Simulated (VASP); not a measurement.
BeF2: relaxation of cell and atoms with PBE

Crystal: BeF2.

```xyz
6
Lattice="0.0000 3.1427 3.1427 3.1427 0.0000 3.1427 3.1427 3.1427 0.0000" Properties=species:S:1:pos:R:3 pbc="T T T"
Be    4.7141    4.7141    4.7141
Be    3.1427    3.1427    3.1427
F     0.7857    0.7857    0.7857
F     0.7857    2.3571    2.3571
F     2.3571    0.7857    2.3571
F     2.3571    2.3571    0.7857
```

The cell was built by a generator and needn't be a form met in nature.

The cell isn't the ideal one: species swapped into the LuNi2 type (Fd-3m, No. 227).

- Program: VASP 6.6.1
- Task: relaxation of cell and atoms
- Functional: PBE
- Potentials or basis: VASP PAW PBE potentials, release 64 (Be, F)
- Cutoff: 600 eV
- k mesh: 10 × 10 × 10
- Occupations: gaussian, width 0.1 eV
- Spin: no spin polarisation
- Dipole correction: no
- Further INCAR settings: ALGO = Normal; EDIFF = 1e-06; IBRION = 2; EDIFFG = -0.01; NSW = 100; ISIF = 3

```yaml
Relaxed_volume: 10.31 Å³/atom
Relaxed_cell: a = 4.439 Å, b = 4.439 Å, c = 4.439 Å, α = 60.00°, β = 60.00°, γ = 60.00°
Space_group_after_relaxing_to_0.05_Å: Fd-3m (No. 227)
Energy_gained_by_relaxing: 0.0 meV/atom
Ionic_steps: 2
Pressure_after_relaxing: 0.0 GPa
Band_gap_on_the_k_mesh: none (metal or under the smearing width)
```

Step by step:
| step | energy change (eV) | largest force (eV/Å) | pressure (GPa) | volume (Å³) |
| --- | --- | --- | --- | --- |
| 1 | 0.0000 | 0.0000 | -0.40 | 62.08 |
| 2 | -0.0003 | 0.0000 | -0.04 | 61.85 |

Final structure:
```cif
data_structure
_symmetry_space_group_name_H-M 'P 1'
_symmetry_Int_Tables_number 1
_cell_length_a 4.4390
_cell_length_b 4.4390
_cell_length_c 4.4390
_cell_angle_alpha 60.000
_cell_angle_beta 60.000
_cell_angle_gamma 60.000
_cell_volume 61.85
loop_
_atom_site_label
_atom_site_type_symbol
_atom_site_fract_x
_atom_site_fract_y
_atom_site_fract_z
_atom_site_occupancy
Be1 Be 0.75000 0.75000 0.75000 1
Be2 Be 0.50000 0.50000 0.50000 1
F1 F 0.12500 0.12500 0.12500 1
F2 F 0.62500 0.12500 0.12500 1
F3 F 0.12500 0.62500 0.12500 1
F4 F 0.12500 0.12500 0.62500 1
```

Levels at points of the mesh, in eV from the Fermi level:
```csv
k point,band 14,band 15,band 16,band 17,band 18,band 19
"(0.00, 0.00, 0.00)",-1.01,0.09,0.09,0.09,2.37,2.37
"(0.50, 0.00, 0.00)",-0.99,-0.01,-0.01,0.00,1.03,3.56
"(0.50, 0.50, 0.00)",-2.29,-0.16,-0.16,1.39,1.39,3.39
```

It took 74 s on 1 thread of Intel(R) Xeon(R) Platinum 8488C (Sapphire Rapids), with other jobs on the host, peak memory 0.22 GiB.
